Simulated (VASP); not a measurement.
# CsTiS2 (R3m) in VASP: reference runs

Aim: a first look at CsTiS2 with PBE, on the cell as given.

All numbers are computed with VASP 6.6.1; they aren't measurements. Logs are shortened: lines on timing, memory, paths and dates and some standing lists are left out, and cuts for length are marked.

### Step 1. The crystal as given

Symmetry: R3m, No. 160, trigonal system. The conventional cell has a = 3.730 Å, b = 3.730 Å, c = 23.894 Å, α = 90.00°, β = 90.00°, γ = 120.00°. Cs (site symmetry 3m) has 6 S at 3.36 to 3.45 Å and 6 Cs at 3.73 Å as nearest neighbours. Ti (site symmetry 3m) is surrounded by 6 S at 2.54 Å. S (site symmetry 3m) has 3 Ti at 2.54 Å as nearest neighbours. Around S (site symmetry 3m) lie 3 Ti at 2.54 Å.

The cell comes from a database or a generator and needn't be the stable form of this composition.

### Step 2. Single point, PBE

Contents of INCAR:

```
ALGO = Normal
EDIFF = 1E-7
ENCUT = 520
GGA = PE
ISIF = 2
ISMEAR = -1
LASPH = T
LCHARG = F
LREAL = F
LWAVE = F
NBANDS = 24
NELM = 100
PREC = Accurate
SIGMA = 0.05
```

Contents of KPOINTS:

```
k-points
0
Gamma
  8 8 8
```

Contents of POSCAR:

```
CsTiS2
1.0
    1.8650761316      1.0768022066      7.9647750000
   -1.8650761316      1.0768022066      7.9647750000
    0.0000000000     -2.1536044133      7.9647750000
Cs Ti S
1 1 2
Direct
    0.8331600000      0.8331600000      0.8331600000
    0.0024786700      0.0024786700      0.0024786700
    0.3918236700      0.3918236700      0.3918236700
    0.6125373300      0.6125373300      0.6125373300
```

Potentials or basis: VASP PAW PBE potentials, release 64 (Cs_sv, Ti_sv, S).

Run with:

```console
cat potpaw_PBE.64/Cs_sv/POTCAR potpaw_PBE.64/Ti_sv/POTCAR potpaw_PBE.64/S/POTCAR > POTCAR
mpirun -np 1 vasp_std > vasp.out
```

OUTCAR:

```text
EDIFF = 1E-7
   ENCUT = 520
   GGA = PE
   ISIF = 2
   ISMEAR = -1
   LASPH = T
   LREAL = F
   NELM = 100
   PREC = Accurate

 ion  position               nearest neighbor table
   1  0.833  0.833  0.833-
   2  0.002  0.002  0.002-   3 2.54   3 2.54   3 2.54   4 2.54   4 2.54   4 2.54
   3  0.392  0.392  0.392-   2 2.54   2 2.54   2 2.54
   4  0.613  0.613  0.613-   2 2.54   2 2.54   2 2.54

  LATTYP: Found a trigonal (rhomboedric) cell.
 ALAT       =     8.2507970990
 COS(alpha) =     0.8978046090

  Lattice vectors:

 A1 = (   1.8650761316,   1.0768022066,   7.9647750000)
 A2 = (  -1.8650761316,   1.0768022066,   7.9647750000)
 A3 = (   0.0000000000,  -2.1536044133,   7.9647750000)

Analysis of symmetry for initial positions (statically):
=====================================================================
 Subroutine PRICEL returns:
 Original cell was already a primitive cell.

 Routine SETGRP: Setting up the symmetry group for a
 trigonal (rhombohedral) supercell.

 Subroutine GETGRP returns: Found  6 space group operations
 (whereof  6 operations were pure point group operations)
 out of a pool of 12 trial point group operations.

The static configuration has the point symmetry C_3v.

Analysis of symmetry for dynamics (positions and initial velocities):
=====================================================================
 Subroutine PRICEL returns:
 Original cell was already a primitive cell.

 Routine SETGRP: Setting up the symmetry group for a
 trigonal (rhombohedral) supercell.

 Subroutine GETGRP returns: Found  6 space group operations
 (whereof  6 operations were pure point group operations)
 out of a pool of 12 trial point group operations.

The dynamic configuration has the point symmetry C_3v.

 Subroutine INISYM returns: Found  6 space group operations
 (whereof  6 operations are pure point group operations),
 and found     1 'primitive' translations

----------------------------------------------------------------------------------------

                                     Primitive cell

  volume of cell :      95.9748

  direct lattice vectors                    reciprocal lattice vectors
     1.865076132  1.076802207  7.964775000     0.268085571  0.154779277  0.041850942
    -1.865076132  1.076802207  7.964775000    -0.268085571  0.154779277  0.041850942
     0.000000000 -2.153604413  7.964775000     0.000000000 -0.309558553  0.041850942

  length of vectors
     8.250797099  8.250797099  8.250797099     0.312374774  0.312374774  0.312374774

  position of ions in fractional coordinates (direct lattice)
     0.833160000  0.833160000  0.833160000
     0.002478670  0.002478670  0.002478670
     0.391823670  0.391823670  0.391823670
     0.612537330  0.612537330  0.612537330

  ion indices of the primitive-cell ions
   primitive index   ion index
                 1           1
                 2           2
                 3           3
                 4           4

----------------------------------------------------------------------------------------

 KPOINTS: k-points

Automatic generation of k-mesh.
 Grid dimensions read from file:
 generate k-points for:    8    8    8

 Generating k-lattice:

  Cartesian coordinates                     Fractional coordinates (reciprocal lattice)
     0.033510696  0.019347410  0.005231368     0.125000000  0.000000000 -0.000000000
    -0.033510696  0.019347410  0.005231368     0.000000000  0.125000000 -0.000000000
     0.000000000 -0.038694819  0.005231368    -0.000000000 -0.000000000  0.125000000

  Length of vectors
     0.039046847  0.039046847  0.039046847

  Shift w.r.t. Gamma in fractional coordinates (k-lattice)
     0.000000000  0.000000000  0.000000000

 Subroutine IBZKPT returns following result:
 ===========================================

 Found     65 irreducible k-points:

 Following reciprocal coordinates:
            Coordinates               Weight
  0.000000  0.000000  0.000000      1.000000
  0.125000  0.000000  0.000000      6.000000
  0.250000  0.000000  0.000000      6.000000
  0.375000 -0.000000 -0.000000      6.000000
  0.500000  0.000000  0.000000      3.000000
  0.125000  0.125000  0.000000      6.000000
[... 16 lines left out ...]
  0.250000  0.125000  0.125000      6.000000
  0.375000  0.125000  0.125000      6.000000
 [... further k-points ...]
   k-points           NKPTS =     65   k-points in BZ     NKDIM =     65   number of bands    NBANDS=     24
   number of dos      NEDOS =    301   number of ions     NIONS =      4
   total plane-waves  NPLWV = 262144
   dimension x,y,z NGX =    64 NGY =   64 NGZ =   64
   dimension x,y,z NGXF=   128 NGYF=  128 NGZF=  128
   ions per type =               1   1   2
   NGX,Y,Z   is equivalent  to a cutoff of  12.90, 12.90, 12.90 a.u.
   NGXF,Y,Z  is equivalent  to a cutoff of  25.79, 25.79, 25.79 a.u.
 SYSTEM =  unknown system
   PREC   = accura    normal or accurate (medium, high low for compatibility)
   ISTART =      0    job   : 0-new  1-cont  2-samecut
   ICHARG =      2    charge: 1-file 2-atom 10-const
   ISPIN  =      1    spin polarized calculation?
   LNONCOLLINEAR =      F non collinear calculations
   LSORBIT =      F    spin-orbit coupling
   LASPH  =      T    aspherical Exc in radial PAW
   ENCUT  =  520.0 eV  38.22 Ry    6.18 a.u.  15.34 15.34 15.34*2*pi/ulx,y,z
   NELM   =    100;   NELMIN=  2; NELMDL= -5     # of ELM steps
   EDIFF  = 0.1E-06   stopping-criterion for ELM
   LREAL  =      F    real-space projection
   EDIFFG = 0.1E-05   stopping-criterion for IOM
   NSW    =      0    number of steps for IOM
   IBRION =     -1    ionic relax: 0-MD 1-quasi-New 2-CG
   NFREE  =      0    steps in history (QN), initial steepest desc. (CG)
   ISIF   =      2    stress and relaxation
   ISYM   =      2    0-nonsym 1-usesym 2-fastsym
   POTIM  = 0.5000    time-step for ionic-motion
   TEBEG  =    0.0;   TEEND  =   0.0 temperature during run
   PSTRESS=    0.0 pullay stress
   NELECT =      33.0000    total number of electrons
   NUPDOWN=      -1.0000    fix difference up-down
   EMIN   =  10.00;   EMAX   =-10.00  energy-range for DOS
   EFERMI =   0.00;   METHOD = LEGACY
   ISMEAR =    -1;   SIGMA  =   0.05  broadening in eV -4-tet -1-fermi 0-gaus
   EFERMI_NEDOS =   21; number of points for ismear=-14 and -15
   IALGO  =     38    algorithm
   IMIX   =      4    mixing-type and parameters
     AMIX     =   0.40;   BMIX     =  1.00
     AMIX_MAG =   1.60;   BMIX_MAG =  1.00
  volume/ion in A,a.u.               =      23.99       161.92
  Fermi-wavevector in a.u.,A,eV,Ry     =   1.146904  2.167334 17.896950  1.315389
  Thomas-Fermi vector in A             =   2.283586
   LORBIT       =      0    0 simple, 1 ext, 2 COOP (PROOUT), +10 PAW based schemes
   GGA     = PE    functional components
   LHFCALC =     F    Hartree Fock is set to
   AEXX    =    0.0000 exact exchange contribution
   IVDW    =     0    specifies the selected vdW correction
   LEPSILON=     F    determine dielectric tensor
   LRPA    =     F    only Hartree local field effects (RPA)
 non-spin polarized calculation
  energy-cutoff  :      520.00
  volume of cell :       95.97
 maximum number of plane-waves:      2599
 NGX is ok and might be reduce to    64
   NGX = 31   NGY = 31   NGZ = 31

 number of electron      32.9999997 magnetization

 Free energy of the ion-electron system (eV)
  ---------------------------------------------------
  ext. energy  EPLUGINS =         0.00000000
  ---------------------------------------------------
  free energy    TOTEN  =       -21.85470327 eV

  energy without entropy =      -21.82082600  energy(sigma->0) =      -21.83776463

 E-fermi :   5.6518     XC(G=0):  -9.6812

 val. band max:        5.6147066038   @ k =   0.0000   0.0000   0.0000
 cond. band min:       5.6556172200   @ k =   0.2500   0.2500   0.1250
 fundamental gap:      0.0409106162
 Fermi energy:         5.6518003489

 k-point     1 :       0.0000    0.0000    0.0000
  band No.  band energies     occupation
      1     -52.4556      2.00000
      2     -28.7136      2.00000
      3     -28.7136      2.00000
      4     -28.5797      2.00000
      5     -17.7984      2.00000
      6      -8.2281      2.00000
[... 16 lines left out ...]
     23       9.5885      0.00000
     24       9.7183      0.00000

 k-point     2 :       0.1250    0.0000    0.0000
  band No.  band energies     occupation
      1     -52.4551      2.00000
      2     -28.7209      2.00000
      3     -28.7153      2.00000
      4     -28.5784      2.00000
      5     -17.7431      2.00000
      6      -8.1181      2.00000
[... 16 lines left out ...]
     23       9.1554      0.00000
     24      10.1492      0.00000

 k-point     3 :       0.2500    0.0000    0.0000
  band No.  band energies     occupation
      1     -52.4539      2.00000
      2     -28.7384      2.00000
      3     -28.7193      2.00000
      4     -28.5752      2.00000
      5     -17.6045      2.00000
      6      -7.8338      2.00000
[... 16 lines left out ...]
     23       9.7254      0.00000
     24      10.2518      0.00000

 k-point     4 :       0.3750   -0.0000   -0.0000
  band No.  band energies     occupation
      1     -52.4527      2.00000
      2     -28.7558      2.00000
      3     -28.7234      2.00000
      4     -28.5720      2.00000
      5     -17.4580      2.00000
      6      -7.5062      2.00000
[... 16 lines left out ...]
     23       9.3564      0.00000
     24      10.4851      0.00000

 k-point     5 :       0.5000    0.0000    0.0000
  band No.  band energies     occupation
      1     -52.4522      2.00000
      2     -28.7630      2.00000
      3     -28.7250      2.00000
      4     -28.5707      2.00000
      5     -17.3948      2.00000
      6      -7.3295      2.00000
[... 451 lines left out ...]
 k-point    22 :       0.1250    0.1250    0.1250
  band No.  band energies     occupation
      1     -52.4556      2.00000
      2     -28.7136      2.00000
      3     -28.7136      2.00000
      4     -28.5798      2.00000
      5     -17.7984      2.00000
      6      -8.2592      2.00000
[... 16 lines left out ...]
     23       9.5350      0.00000
     24       9.7474      0.00000

 k-point    23 :       0.2500    0.1250    0.1250
  band No.  band energies     occupation
      1     -52.4551      2.00000
      2     -28.7209      2.00000
      3     -28.7153      2.00000
      4     -28.5784      2.00000
      5     -17.7431      2.00000
      6      -8.1609      2.00000
[... 16 lines left out ...]
     23       9.1371      0.00000
     24      10.1576      0.00000

 k-point    24 :       0.3750    0.1250    0.1250
  band No.  band energies     occupation
      1     -52.4539      2.00000
      2     -28.7384      2.00000
      3     -28.7193      2.00000
      4     -28.5752      2.00000
      5     -17.6045      2.00000
      6      -7.8665      2.00000
[... 16 lines left out ...]
     23       9.6935      0.00000
     24      10.1945      0.00000

 [... further k-points ...]

------------------------ aborting loop because EDIFF is reached ----------------------------------------

  FORCE on cell =-STRESS in cart. coord.  units (eV):
  Direction    XX          YY          ZZ          XY          YZ          ZX
  --------------------------------------------------------------------------------------
  -------------------------------------------------------------------------------------
  Total       -0.7778745     -0.7778745      0.0839245      0.0000000     -0.0000000      0.0000000
  in kB      -12.9856256    -12.9856256      1.4010131      0.0000000     -0.0000000      0.0000000
  external PRESSURE =      -8.1900794 kB  Pullay stress =       0.0000000 kB

 VOLUME and BASIS-vectors are now :
 -----------------------------------------------------------------------------
  energy-cutoff  :      520.00
  volume of cell :       95.97
      direct lattice vectors                 reciprocal lattice vectors
     1.865076132  1.076802207  7.964775000     0.268085571  0.154779277  0.041850942
    -1.865076132  1.076802207  7.964775000    -0.268085571  0.154779277  0.041850942
     0.000000000 -2.153604413  7.964775000     0.000000000 -0.309558553  0.041850942

 POSITION                                       TOTAL-FORCE (eV/Angst)
 -----------------------------------------------------------------------------------
      0.00000     -0.00000     19.90780         0.000000      0.000000     -0.017053
      0.00000     -0.00000      0.05923         0.000000     -0.000000      0.026324
      0.00000     -0.00000      9.36236         0.000000     -0.000000      0.051596
      0.00000     -0.00000     14.63617         0.000000      0.000000     -0.060868
 -----------------------------------------------------------------------------------
    total drift:                                0.000000     -0.000000      0.000328

  FREE ENERGIE OF THE ION-ELECTRON SYSTEM (eV)
  ---------------------------------------------------
  free  energy   TOTEN  =       -21.8547032716 eV

  energy  without entropy=      -21.8208259975  energy(sigma->0) =      -21.83776463
```

Run time: 13 min. Hardware: 1 thread of Intel Xeon Platinum 8375C at 2.90GHz (Ice Lake), shared host; peak memory 0.62 GiB.

What came out:

```yaml
Free_energy: -21.8547 eV
Pressure: -0.8 GPa
Largest_force: 0.061 eV/Å
Band_gap_on_the_k_mesh: none (metal or under the smearing width)
```

Forces on the atoms (eV/Å):
```
Cs   0.000  0.000 -0.017
Ti   0.000  0.000  0.026
S    0.000  0.000  0.052
S    0.000  0.000 -0.061
```

Stress tensor (GPa, compression positive):
```
-1.30  0.00  0.00
 0.00 -1.30  0.00
 0.00  0.00  0.14
```

Spin-orbit coupling is left out, which matters for the levels of Cs.
